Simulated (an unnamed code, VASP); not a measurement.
# Te2Pd (Merenskyite) in two plane-wave programs

Aim: how closely do two programs agree when they are given the same cell, functional and k mesh? The cell is taken from a series of runs on this material, whose earlier steps may have relaxed, scaled, displaced or heated it; both programs get it as it stands.

Calculated with the unnamed code; plane waves, with VASP 6.6.1 beside it; PBEsol with D3(BJ).

**1. The starting structure**

It takes space group P-3m1 (No. 164, trigonal). Conventional cell: a = 3.993 Å, b = 3.993 Å, c = 4.943 Å, α = 90.00°, β = 90.00°, γ = 120.00°. Te has 3 Pd at 2.67 Å nearest. Nearest to Pd lie 6 Te at 2.67 Å. Farther neighbours and most contacts between anions are not listed.

Coordinates:

```cif
data_structure
_symmetry_space_group_name_H-M 'P 1'
_symmetry_Int_Tables_number 1
_cell_length_a 3.9930
_cell_length_b 3.9930
_cell_length_c 4.9434
_cell_angle_alpha 90.000
_cell_angle_beta 90.000
_cell_angle_gamma 120.000
_cell_volume 68.26
loop_
_atom_site_label
_atom_site_type_symbol
_atom_site_fract_x
_atom_site_fract_y
_atom_site_fract_z
_atom_site_occupancy
Te1 Te 0.33333 0.66667 0.27402 1
Te2 Te 0.66667 0.33333 0.72598 1
Pd3 Pd 0.00000 0.00000 0.00000 1
```

**2. VASP: zone-centre phonons, PBEsol with D3(BJ)**

Second derivatives magnify differences that forces hide, and they need a tight electronic threshold.

Lines of VASP's logs that name or quote its potential files are left out.

Input file INCAR:

```
SYSTEM = Te2Pd
PREC = Accurate
ENCUT = 500
EDIFF = 1E-08
NELM = 120
ISMEAR = 1
SIGMA = 0.2
LREAL = .FALSE.
ALGO = Normal
GGA = PS
IVDW = 12
NBANDS = 17
LASPH = .TRUE.
LORBIT = 11
LWAVE = .FALSE.
LCHARG = .FALSE.
ISIF = 2
IBRION = 6
NFREE = 2
POTIM = 0.015
NSW = 1
GGA_COMPAT = .FALSE.
KPAR = 2
```

Input file POSCAR:

```
Te2Pd
1.0
    3.9930164170      0.0000000000      0.0000000000
   -1.9965082085      3.4580536549      0.0000000000
    0.0000000000      0.0000000000      4.9434035327
Te Pd
2 1
Direct
    0.3333333333      0.6666666667      0.2740155416
    0.6666666667      0.3333333333      0.7259844584
    0.0000000000      0.0000000000      0.0000000000
```

Input file KPOINTS:

```
Automatic mesh
0
Gamma
16 16 10
0 0 0
```

The projector-augmented-wave data sets are Te and Pd (PBE family, release 64).

On the command line:

```console
mpirun -np 2 vasp_std
```

Numbers of over 12 decimals in the logs are rounded to 6 here.

What it wrote:

```text
[banner, memory and clock lines left out]
running    2 mpi-ranks, on    1 nodes
 distrk:  each k-point on    1 cores,    2 groups
 distr:  one band on    1 cores,    1 groups

 POSCAR found type information on POSCAR TePd
 POSCAR found :  2 types and       3 ions
|                                                                             |
|               ----> ADVICE to this user running VASP <----                  |
|                                                                             |
|     You enforced a specific xc type in the INCAR file but a different       |
|     [... a line on the potential file left out ...]
|     I HOPE YOU KNOW WHAT YOU ARE DOING!                                     |
|                                                                             |

 LDA part: xc-table for (Slater+PW92), standard interpolation
 POSCAR, INCAR and KPOINTS ok, starting setup
 FFT: planning ... GRIDC
 FFT: planning ... GRID_SOFT
 FFT: planning ... GRID
 WAVECAR not read
 entering main loop
       N       E                     dE             d eps       ncg     rms          rms(c)
DAV:   1     0.103686729258E+03    0.10369E+03   -0.91103E+03  8976   0.107E+03
DAV:   2    -0.101604732212E+02   -0.11385E+03   -0.11078E+03 10924   0.209E+02
DAV:   3    -0.143323540133E+02   -0.41719E+01   -0.41381E+01 10949   0.411E+01
DAV:   4    -0.143856950267E+02   -0.53341E-01   -0.53310E-01 11332   0.494E+00
DAV:   5    -0.143868701465E+02   -0.11751E-02   -0.11751E-02 11398   0.680E-01    0.130E+01
DAV:   6    -0.142171676183E+02    0.16970E+00   -0.17513E+00  9412   0.131E+01    0.815E+00
DAV:   7    -0.141348092721E+02    0.82358E-01   -0.68732E-01  9284   0.964E+00    0.398E+00
DAV:   8    -0.140912002387E+02    0.43609E-01   -0.14901E-01  9676   0.387E+00    0.918E-01
DAV:   9    -0.140908791019E+02    0.32114E-03   -0.63636E-03 10585   0.581E-01    0.504E-01
DAV:  10    -0.140905996619E+02    0.27944E-03   -0.16108E-03  9747   0.276E-01    0.885E-02
DAV:  11    -0.140905722021E+02    0.27460E-04   -0.20603E-04  9802   0.929E-02    0.324E-02
DAV:  12    -0.140905731511E+02   -0.94906E-06   -0.11084E-05 11534   0.231E-02    0.183E-02
DAV:  13    -0.140905723789E+02    0.77219E-06   -0.32400E-06 10184   0.129E-02    0.841E-03
DAV:  14    -0.140905721212E+02    0.25770E-06   -0.62672E-07  9675   0.767E-03    0.283E-03
DAV:  15    -0.140905721081E+02    0.13141E-07   -0.49266E-08 10566   0.160E-03    0.941E-04
DAV:  16    -0.140905721223E+02   -0.14233E-07   -0.19188E-09  4904   0.447E-04    0.517E-04
DAV:  17    -0.140905721372E+02   -0.14849E-07   -0.16226E-09  4835   0.324E-04    0.551E-05
DAV:  18    -0.140905721377E+02   -0.53069E-09   -0.18741E-10  4717   0.863E-05
   1 F= -.15693034E+02 E0= -.15693307E+02  d E =0.818432E-03
[... from here on, the cycles between the ionic steps are left out ...]
   2 F= -.15692538E+02 E0= -.15692817E+02  d E =0.836041E-03
   3 F= -.15692538E+02 E0= -.15692817E+02  d E =0.836074E-03
   4 F= -.15692250E+02 E0= -.15692625E+02  d E =0.112486E-02
   5 F= -.15692137E+02 E0= -.15692316E+02  d E =0.535551E-03
   6 F= -.15691870E+02 E0= -.15692145E+02  d E =0.823726E-03
   7 F= -.15691870E+02 E0= -.15692145E+02  d E =0.823738E-03
   8 F= -.15692042E+02 E0= -.15692317E+02  d E =0.825732E-03
 Finite differences progress:
  Degree of freedom:   4/  4
  Displacement:        1/  2
  Total:               7/  8
 bond charge predicted
       N       E                     dE             d eps       ncg     rms          rms(c)
DAV:   1    -0.140840033732E+02    0.55764E-02   -0.52030E+00  8982   0.123E+01    0.398E-01
DAV:   2    -0.140901801178E+02   -0.61767E-02   -0.62366E-02  9714   0.177E+00    0.174E-01
DAV:   3    -0.140898649620E+02    0.31516E-03   -0.12812E-03 10632   0.252E-01    0.121E-01
DAV:   4    -0.140895931672E+02    0.27179E-03   -0.88903E-04  9754   0.183E-01    0.433E-02
DAV:   5    -0.140895836926E+02    0.94746E-05   -0.91433E-05 10067   0.916E-02    0.163E-02
DAV:   6    -0.140895796994E+02    0.39932E-05   -0.16396E-05  9866   0.270E-02    0.123E-02
DAV:   7    -0.140895798925E+02   -0.19309E-06   -0.23488E-06 11031   0.862E-03    0.356E-03
DAV:   8    -0.140895797599E+02    0.13263E-06   -0.66372E-07  9798   0.595E-03    0.892E-04
DAV:   9    -0.140895797610E+02   -0.11480E-08   -0.56142E-08 10964   0.135E-03
   9 F= -.15692042E+02 E0= -.15692317E+02  d E =0.825733E-03
 Finite differences progress:
  Degree of freedom:   4/  4
  Displacement:        2/  2
  Total:               8/  8
```

OUTCAR, selected parts (step 2):

```text
ion  position               nearest neighbor table
   1  0.333  0.667  0.274-   3 2.67   3 2.67   3 2.67   2 3.21   2 3.21   2 3.21   2 3.56   2 3.56
                             2 3.56
   2  0.667  0.333  0.726-   3 2.67   3 2.67   3 2.67   1 3.21   1 3.21   1 3.21   1 3.56   1 3.56
                             1 3.56
   3  0.000  0.000  0.000-   1 2.67   2 2.67   2 2.67   1 2.67   2 2.67   1 2.67

  LATTYP: Found a hexagonal cell.
 ALAT       =     3.9930164170
 C/A-ratio  =     1.2380123236

 Subroutine GETGRP returns: Found 12 space group operations
 (whereof 12 operations were pure point group operations)

The static configuration has the point symmetry D_3d.

 Found    264 irreducible k-points:

   k-points           NKPTS =    264   k-points in BZ     NKDIM =    264   number of bands    NBANDS=     17

   dimension x,y,z NGX =    30 NGY =   30 NGZ =   36
   dimension x,y,z NGXF=    60 NGYF=   60 NGZF=   72

   ENCUT  =  500.0 eV  36.75 Ry    6.06 a.u.   7.28  7.28  9.01*2*pi/ulx,y,z

   NELECT =      22.0000    total number of electrons

 k-points in reciprocal lattice and weights: Automatic mesh
   0.00000000  0.00000000  0.00000000       0.000
   0.06250000 -0.00000000  0.00000000       0.002
   0.12500000 -0.00000000  0.00000000       0.002
   0.18750000 -0.00000000  0.00000000       0.002
   0.25000000 -0.00000000  0.00000000       0.002
   0.31250000 -0.00000000  0.00000000       0.002
   0.37500000 -0.00000000  0.00000000       0.002
   0.43750000 -0.00000000  0.00000000       0.002
   0.50000000 -0.00000000  0.00000000       0.001
[...]
0.37500000  0.25000000  0.50000000       0.002
   0.31250000  0.31250000  0.50000000       0.002

 Edisp (eV)   -1.60246

 average (electrostatic) potential at core
       1 -85.7438       2 -85.7582       3 -72.1620

 E-fermi :   9.0897

 k-point     1 :       0.0000    0.0000    0.0000
  band No.  band energies     occupation
    ...
      6       5.5401      2.00000
      7       5.5401      2.00000
      8       6.6366      2.00000
      9       9.0216      1.54046
     10       9.0216      1.54046
     11       9.5506     -0.00530
     12       9.5506     -0.00530
     13      11.0158     -0.00000
     14      12.0503     -0.00000
     15      14.4627      0.00000
    ...

 k-point     2 :       0.0625   -0.0000    0.0000
  band No.  band energies     occupation
    ...
      6       5.5133      2.00000
      7       5.5243      2.00000
      8       6.6105      2.00000
      9       8.4828      2.00015
     10       8.6771      2.01299
     11       9.5131     -0.01074
     12       9.8837     -0.00000
     13      11.2929     -0.00000
     14      12.1841     -0.00000
     15      14.6865      0.00000
    ...

 k-point     3 :       0.1250   -0.0000    0.0000
  band No.  band energies     occupation
    ...
      6       5.4234      2.00000
      7       5.4811      2.00000
      8       6.5131      2.00000
      9       7.6405      2.00000
     10       8.1661      2.00000
     11       9.1962      0.22480
     12      10.3563     -0.00000
     13      11.4594     -0.00000
     14      12.7167     -0.00000
     15      14.6948      0.00000
    ...

 Edisp (eV)   -1.60246

  Total      -0.00342    -0.00342    -0.00860     0.00000     0.00000     0.00000
  in kB      -0.08032    -0.08032    -0.20191     0.00000     0.00000     0.00000
  external pressure =       -0.12 kB  Pullay stress =        0.00 kB

  energy-cutoff  :      500.00
  volume of cell :       68.26
      direct lattice vectors                 reciprocal lattice vectors
     3.993016417  0.000000000  0.000000000     0.250437237  0.144590006  0.000000000
    -1.996508209  3.458053655  0.000000000     0.000000000  0.289180013  0.000000000
     0.000000000  0.000000000  4.943403533     0.000000000  0.000000000  0.202289777

 POSITION                                       TOTAL-FORCE (eV/Angst)
 -----------------------------------------------------------------------------------
     -0.00000      2.30537      1.35457        -0.000000     -0.000000     -0.061589
      1.99651      1.15268      3.58883         0.000000     -0.000000     -0.070682
      0.00000      0.00000     -0.01500        -0.000000      0.000000      0.132271
 -----------------------------------------------------------------------------------
    total drift:                               -0.000000      0.000000      0.000288

  FREE ENERGIE OF THE ION-ELECTRON SYSTEM (eV)
  ---------------------------------------------------
  free  energy   TOTEN  =       -15.6920415772 eV

  energy  without entropy=      -15.6928673098  energy(sigma->0) =      -15.69231682

 Eigenvectors and eigenvalues of the dynamical matrix
 ----------------------------------------------------

   1 f  =    5.802427 THz    36.457726 2PiTHz  193.548143 cm-1    23.996901 meV
             X         Y         Z           dx          dy          dz
     -0.000000  2.305369  1.354569     0.000000    0.383336    0.000000
      1.996508  1.152685  3.588834     0.000000    0.383336   -0.000000
      0.000000  0.000000  0.000000    -0.000000   -0.840302    0.000000

   2 f  =    5.802427 THz    36.457726 2PiTHz  193.548143 cm-1    23.996901 meV
             X         Y         Z           dx          dy          dz
     -0.000000  2.305369  1.354569    -0.383336   -0.000000   -0.000000
      1.996508  1.152685  3.588834    -0.383336    0.000000    0.000000
      0.000000  0.000000  0.000000     0.840302   -0.000000    0.000000

   3 f  =    5.356233 THz    33.654205 2PiTHz  178.664704 cm-1    22.151590 meV
             X         Y         Z           dx          dy          dz
     -0.000000  2.305369  1.354569     0.000000    0.000000   -0.383434
      1.996508  1.152685  3.588834    -0.000000    0.000000   -0.383434
      0.000000  0.000000  0.000000     0.000000    0.000000    0.840212

   4 f  =    4.492609 THz    28.227892 2PiTHz  149.857293 cm-1    18.579928 meV
             X         Y         Z           dx          dy          dz
     -0.000000  2.305369  1.354569    -0.000000    0.000000    0.707107
      1.996508  1.152685  3.588834    -0.000000    0.000000   -0.707107
      0.000000  0.000000  0.000000     0.000000    0.000000    0.000000

   5 f  =    2.644502 THz    16.615893 2PiTHz   88.211077 cm-1    10.936775 meV
             X         Y         Z           dx          dy          dz
     -0.000000  2.305369  1.354569    -0.000000   -0.707107   -0.000000
      1.996508  1.152685  3.588834     0.000000    0.707107    0.000000
      0.000000  0.000000  0.000000     0.000000   -0.000000    0.000000

   6 f  =    2.644502 THz    16.615893 2PiTHz   88.211077 cm-1    10.936775 meV
             X         Y         Z           dx          dy          dz
     -0.000000  2.305369  1.354569     0.707107   -0.000000    0.000000
      1.996508  1.152685  3.588834    -0.707107    0.000000   -0.000000
      0.000000  0.000000  0.000000    -0.000000   -0.000000    0.000000

   7 f/i=    0.001429 THz     0.008981 2PiTHz    0.047680 cm-1     0.005912 meV
             X         Y         Z           dx          dy          dz
     -0.000000  2.305369  1.354569    -0.000000   -0.000000    0.594120
      1.996508  1.152685  3.588834     0.000000   -0.000000    0.594120
      0.000000  0.000000  0.000000    -0.000000    0.000000    0.542258

   8 f/i=    0.002509 THz     0.015766 2PiTHz    0.083699 cm-1     0.010377 meV
             X         Y         Z           dx          dy          dz
     -0.000000  2.305369  1.354569    -0.560048    0.198495    0.000000
      1.996508  1.152685  3.588834    -0.560048    0.198495   -0.000000
      0.000000  0.000000  0.000000    -0.510974    0.181102    0.000000

   9 f/i=    0.002509 THz     0.015766 2PiTHz    0.083699 cm-1     0.010377 meV
             X         Y         Z           dx          dy          dz
     -0.000000  2.305369  1.354569    -0.198495   -0.560048    0.000000
      1.996508  1.152685  3.588834    -0.198495   -0.560048   -0.000000
      0.000000  0.000000  0.000000    -0.181102   -0.510974    0.000000

 ELASTIC MODULI CONTR FROM IONIC RELAXATION (kBar)
 Direction    XX          YY          ZZ          XY          YZ          ZX
 --------------------------------------------------------------------------------
 XX        -318.1790   -124.2814   -160.1090      0.0000    137.4237     -0.0000
 YY        -124.2814   -318.1790   -160.1090      0.0000   -137.4237     -0.0000
 ZZ        -160.1090   -160.1090   -115.8742      0.0000      0.0000     -0.0000
 XY           0.0000      0.0000      0.0000    -96.9488      0.0000    137.4237
 YZ         137.4237   -137.4237      0.0000      0.0000   -194.7962     -0.0000
 ZX          -0.0000     -0.0000     -0.0000    137.4237     -0.0000   -194.7963
 --------------------------------------------------------------------------------

 total charge
# of ion       s       p       d       tot
------------------------------------------
    1        1.405   1.857   0.074   3.336
    2        1.405   1.857   0.074   3.336
    3        0.492   0.594   8.555   9.641
--------------------------------------------------
tot          3.302   4.308   8.702  16.312

[... 3 further parts left out ...]
```

CONTCAR:

```
Te2Pd
   1.00000000000000
     3.9930164170000002    0.0000000000000000    0.0000000000000000
    -1.9965082085000001    3.4580536549000001    0.0000000000000000
     0.0000000000000000    0.0000000000000000    4.9434035326999997
  Te              Pd
     2     1
Direct
     0.3333333332999970    0.6666666667000030    0.2740155416000007
     0.6666666667000030    0.3333333332999970    0.7259844583999993
     0.0000000000000000    0.0000000000000000   -0.0030343466603074
```

Levels, forces or a CONTCAR printed for this step are those of its last displaced cell, not of the structure at rest.

(Continued in part 2 of 2.)

[Lines on the potential files, build, host, timing and source positions are cut from VASP's logs without a mark.]

[Logs are printed without paths, hosts, clocks, repeated set-up lines and the standing remarks that a program may print on its own settings, such as how far it seeks lower states.]

[Hosts, paths, dates, database ids (printed as entryN), source tags and the programs' standing remarks are cut or masked in the printed files.]

[VASP runs that did not converge can be left out without a line of their own.]
